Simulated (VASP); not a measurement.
# KCaF3 (Pm-3m) in VASP: a series of runs

The runs below take KCaF3 through relaxation of cell and atoms, with PBEsol.

Everything below comes from runs of VASP 6.6.1. Logs are shortened: lines on timing, memory, paths and dates and some standing lists are left out, and cuts for length are marked.

## Step 1: The cell of the first run

It takes space group Pm-3m (No. 221, cubic). The conventional cell has a = 4.482 Å, b = 4.482 Å, c = 4.482 Å, α = 90.00°, β = 90.00°, γ = 90.00°. Within 4.2 Å of K (site symmetry m-3m) lie 12 F at 3.17 Å and 8 Ca at 3.88 Å. Ca (site symmetry m-3m) has 6 F at 2.24 Å within 3.0 Å. Within 3.0 Å of F (site symmetry 4/mmm) lie 2 Ca at 2.24 Å.

## Step 2: Relaxation of cell and atoms, PBEsol, target pressure 4 GPa, at which the enthalpy is minimised

Contents of INCAR:

```
ALGO = Normal ; EDIFF = 1E-7
EDIFFG = -0.01 ; ENCUT = 600
GGA = PS ; GGA_COMPAT = False
IBRION = 2 ; ISIF = 3
ISMEAR = 0 ; LASPH = True
LCHARG = False ; LREAL = False
LWAVE = False ; NELM = 120
NELMIN = 4 ; NSW = 80
PREC = Accurate ; PSTRESS = 40.0
SIGMA = 0.01
```

Contents of KPOINTS:

```
k-points
0
Gamma
  6 6 6
```

Contents of POSCAR:

```
KCaF3
1.0
    4.4817260000      0.0000000000      0.0000000000
    0.0000000000      4.4817260000      0.0000000000
    0.0000000000      0.0000000000      4.4817260000
K Ca F
1 1 3
Direct
    0.5000000000      0.5000000000      0.5000000000
    0.0000000000      0.0000000000      0.0000000000
    0.0000000000      0.5000000000      0.0000000000
    0.0000000000      0.0000000000      0.5000000000
    0.5000000000      0.0000000000      0.0000000000
```

Potentials or basis: VASP PAW PBE potentials, release 64 (K_sv, Ca_sv, F).

Started as:

```bash
> cat potpaw_PBE.64/K_sv/POTCAR potpaw_PBE.64/Ca_sv/POTCAR potpaw_PBE.64/F/POTCAR > POTCAR
> mpirun -np 1 vasp_std > vasp.out
```

OUTCAR:

```text
EDIFF = 1E-7
   EDIFFG = -0.01
   ENCUT = 600
   GGA = PS
   IBRION = 2
   ISIF = 3
   ISMEAR = 0
   LASPH = True
   LREAL = False
   NELM = 120
   NELMIN = 4
   NSW = 80
   PREC = Accurate
   PSTRESS = 40.0

 ion  position               nearest neighbor table
   1  0.500  0.500  0.500-
   2  0.000  0.000  0.000-   3 2.24   4 2.24   5 2.24   4 2.24   3 2.24   5 2.24
   3  0.000  0.500  0.000-   2 2.24   2 2.24
   4  0.000  0.000  0.500-   2 2.24   2 2.24
   5  0.500  0.000  0.000-   2 2.24   2 2.24

  LATTYP: Found a simple cubic cell.
 ALAT       =     4.4817260000

  Lattice vectors:

 A1 = (   4.4817260000,   0.0000000000,   0.0000000000)
 A2 = (   0.0000000000,   4.4817260000,   0.0000000000)
 A3 = (   0.0000000000,   0.0000000000,   4.4817260000)

Analysis of symmetry for initial positions (statically):
=====================================================================
 Subroutine PRICEL returns:
 Original cell was already a primitive cell.

 Routine SETGRP: Setting up the symmetry group for a
 simple cubic supercell.

 Subroutine GETGRP returns: Found 48 space group operations
 (whereof 48 operations were pure point group operations)
 out of a pool of 48 trial point group operations.

The static configuration has the point symmetry O_h .

Analysis of symmetry for dynamics (positions and initial velocities):
=====================================================================
 Subroutine PRICEL returns:
 Original cell was already a primitive cell.

 Routine SETGRP: Setting up the symmetry group for a
 simple cubic supercell.

 Subroutine GETGRP returns: Found 48 space group operations
 (whereof 48 operations were pure point group operations)
 out of a pool of 48 trial point group operations.

The dynamic configuration has the point symmetry O_h .

 Subroutine INISYM returns: Found 48 space group operations
 (whereof 48 operations are pure point group operations),
 and found     1 'primitive' translations

----------------------------------------------------------------------------------------

                                     Primitive cell

  volume of cell :      90.0194

  direct lattice vectors                    reciprocal lattice vectors
     4.481726000  0.000000000  0.000000000     0.223128322  0.000000000  0.000000000
     0.000000000  4.481726000  0.000000000     0.000000000  0.223128322  0.000000000
     0.000000000  0.000000000  4.481726000     0.000000000  0.000000000  0.223128322

  length of vectors
[... 72 lines left out ...]
   NGXF,Y,Z  is equivalent  to a cutoff of  26.71, 26.71, 26.71 a.u.
 SYSTEM =  unknown system
   PREC   = accura    normal or accurate (medium, high low for compatibility)
   ISTART =      0    job   : 0-new  1-cont  2-samecut
   ICHARG =      2    charge: 1-file 2-atom 10-const
   ISPIN  =      1    spin polarized calculation?
   LNONCOLLINEAR =      F non collinear calculations
   LSORBIT =      F    spin-orbit coupling
   LASPH  =      T    aspherical Exc in radial PAW
   ENCUT  =  600.0 eV  44.10 Ry    6.64 a.u.   8.95  8.95  8.95*2*pi/ulx,y,z
   NELM   =    120;   NELMIN=  4; NELMDL= -5     # of ELM steps
   EDIFF  = 0.1E-06   stopping-criterion for ELM
   LREAL  =      F    real-space projection
   EDIFFG = -.1E-01   stopping-criterion for IOM
   NSW    =     80    number of steps for IOM
   IBRION =      2    ionic relax: 0-MD 1-quasi-New 2-CG
   NFREE  =      1    steps in history (QN), initial steepest desc. (CG)
   ISIF   =      3    stress and relaxation
   ISYM   =      2    0-nonsym 1-usesym 2-fastsym
   POTIM  = 0.5000    time-step for ionic-motion
   TEBEG  =    0.0;   TEEND  =   0.0 temperature during run
   PSTRESS=   40.0 pullay stress
   NELECT =      40.0000    total number of electrons
   NUPDOWN=      -1.0000    fix difference up-down
   EMIN   =  10.00;   EMAX   =-10.00  energy-range for DOS
   EFERMI =   0.00;   METHOD = LEGACY
   ISMEAR =     0;   SIGMA  =   0.01  broadening in eV -4-tet -1-fermi 0-gaus
   EFERMI_NEDOS =   21; number of points for ismear=-14 and -15
   IALGO  =     38    algorithm
   IMIX   =      4    mixing-type and parameters
     AMIX     =   0.40;   BMIX     =  1.00
     AMIX_MAG =   1.60;   BMIX_MAG =  1.00
  volume/ion in A,a.u.               =      18.00       121.50
  Fermi-wavevector in a.u.,A,eV,Ry     =   1.249250  2.360741 21.233616  1.560627
  Thomas-Fermi vector in A             =   2.383300
   LORBIT       =      0    0 simple, 1 ext, 2 COOP (PROOUT), +10 PAW based schemes
   GGA     = PS    functional components
   LHFCALC =     F    Hartree Fock is set to
   AEXX    =    0.0000 exact exchange contribution
   IVDW    =     0    specifies the selected vdW correction
   LEPSILON=     F    determine dielectric tensor
   LRPA    =     F    only Hartree local field effects (RPA)
 conjugate gradient relaxation of ions
 non-spin polarized calculation
 Gauss-broadening in eV      SIGMA  =   0.01
  energy-cutoff  :      600.00
  volume of cell :       90.02
 maximum number of plane-waves:      3028
 NGX is ok and might be reduce to    36
   NGX = 17   NGY = 17   NGZ = 17

--------------------------------------- Ionic step        1  -------------------------------------------

 number of electron      40.0000007 magnetization

 Free energy of the ion-electron system (eV)
  ---------------------------------------------------
  ext. energy  EPLUGINS =         0.00000000
  ---------------------------------------------------
  free energy    TOTEN  =       -26.26957060 eV

  energy without entropy =      -26.26957060  energy(sigma->0) =      -26.26957060

------------------------ aborting loop because EDIFF is reached ----------------------------------------

  FORCE on cell =-STRESS in cart. coord.  units (eV):
  Direction    XX          YY          ZZ          XY          YZ          ZX
  --------------------------------------------------------------------------------------
  -------------------------------------------------------------------------------------
  Total       -1.2737099     -1.2737099     -1.2737099     -0.0000000      0.0000000      0.0000000
  in kB      -22.6696703    -22.6696703    -22.6696703     -0.0000000      0.0000000      0.0000000
  external PRESSURE =     -62.6696703 kB  Pullay stress =      40.0000000 kB
[... 69 lines left out ...]
--------------------------------------- Ionic step        3  -------------------------------------------

 number of electron      39.9999976 magnetization

 Free energy of the ion-electron system (eV)
  ---------------------------------------------------
  ext. energy  EPLUGINS =         0.00000000
  ---------------------------------------------------
  free energy    TOTEN  =       -26.23824383 eV

  energy without entropy =      -26.23824383  energy(sigma->0) =      -26.23824383

 E-fermi :  -2.2412     XC(G=0):  -9.1782

 val. band max:       -2.3082493777   @ k =   0.5000   0.5000   0.5000
 cond. band min:       4.2216692124   @ k =   0.0000   0.0000   0.0000
 fundamental gap:      6.5299185902
 Fermi energy:        -2.2412264454

 k-point     1 :       0.0000    0.0000    0.0000
  band No.  band energies     occupation
      1     -36.9433      2.00000
      2     -28.5403      2.00000
      3     -21.4964      2.00000
      4     -21.3905      2.00000
      5     -21.3905      2.00000
      6     -18.2898      2.00000
[... 565 lines left out ...]
  energy  without entropy=      -26.2382438327  energy(sigma->0) =      -26.23824383

  enthalpy is  TOTEN    =       -24.2303078323 eV   P V=        2.0079360004

 reached required accuracy - stopping structural energy minimisation
```

OSZICAR:

```text
N       E                     dE             d eps       ncg     rms          rms(c)
DAV:   1     0.406807730992E+03    0.40681E+03   -0.23173E+04   960   0.180E+03
DAV:   2    -0.307659609809E+01   -0.40988E+03   -0.40214E+03  1272   0.453E+02
DAV:   3    -0.270555458028E+02   -0.23979E+02   -0.23935E+02  1272   0.116E+02
[... 31 lines left out ...]
DAV:   6    -0.262382401041E+02   -0.21211E-04   -0.15944E-04  1832   0.943E-02    0.968E-03
DAV:   7    -0.262382422709E+02   -0.21668E-05   -0.56315E-06  1232   0.193E-02    0.452E-03
DAV:   8    -0.262382437482E+02   -0.14774E-05   -0.70007E-07  1312   0.739E-03    0.506E-04
DAV:   9    -0.262382438806E+02   -0.13234E-06   -0.19390E-08   864   0.127E-03    0.399E-04
DAV:  10    -0.262382438327E+02    0.47825E-07   -0.41209E-09   768   0.530E-04
   3 F= -.24230308E+02 E0= -.24230308E+02  d E =-.208163E+00
```

Run time: 49 s. Hardware: 1 thread of Intel Xeon 6975P-C (Granite Rapids), shared host; peak memory 0.24 GiB.

Results:

```
Free energy                                                : -26.2382 eV
Relaxed volume                                             : 16.09 Å³/atom
Relaxed cell                                               : a = 4.317 Å, b = 4.317 Å, c = 4.317 Å, α = 90.00°, β = 90.00°, γ = 90.00°
Space group after relaxing (to 0.1 Å)                      : Pm-3m (No. 221)
Energy change on relaxing (the run minimises the enthalpy) : +6.3 meV/atom
Ionic steps                                                : 3
Pressure after relaxing                                    : 4.0 GPa
Band gap on the k mesh                                     : 6.53 eV (least direct gap 6.62 eV)
```

The path:
| step | energy change (eV) | largest force (eV/Å) | pressure (GPa) | volume (Å³) |
| --- | --- | --- | --- | --- |
| 1 | 0.0000 | 0.0000 | -2.27 | 90.02 |
| 2 | 0.0147 | 0.0000 | 3.35 | 81.15 |
| 3 | 0.0313 | 0.0000 | 3.98 | 80.43 |

Final structure:
```yaml
crystal:
  lattice:
    - [4.31652, 0.00000, 0.00000]
    - [0.00000, 4.31652, 0.00000]
    - [0.00000, 0.00000, 4.31652]
  atoms:
    - { symbol: K, position: [0.50000, 0.50000, 0.50000] }
    - { symbol: Ca, position: [0.00000, 0.00000, 0.00000] }
    - { symbol: F, position: [0.00000, 0.50000, 0.00000] }
    - { symbol: F, position: [0.00000, 0.00000, 0.50000] }
    - { symbol: F, position: [0.50000, 0.00000, 0.00000] }
```

Caveat: the cell is relaxed towards a set pressure, so the run minimises the enthalpy, not the energy; the PAW data sets were made with another functional, which shifts forces and pressure a little. A k mesh can miss the band edges.

[end of part 1 of 2]
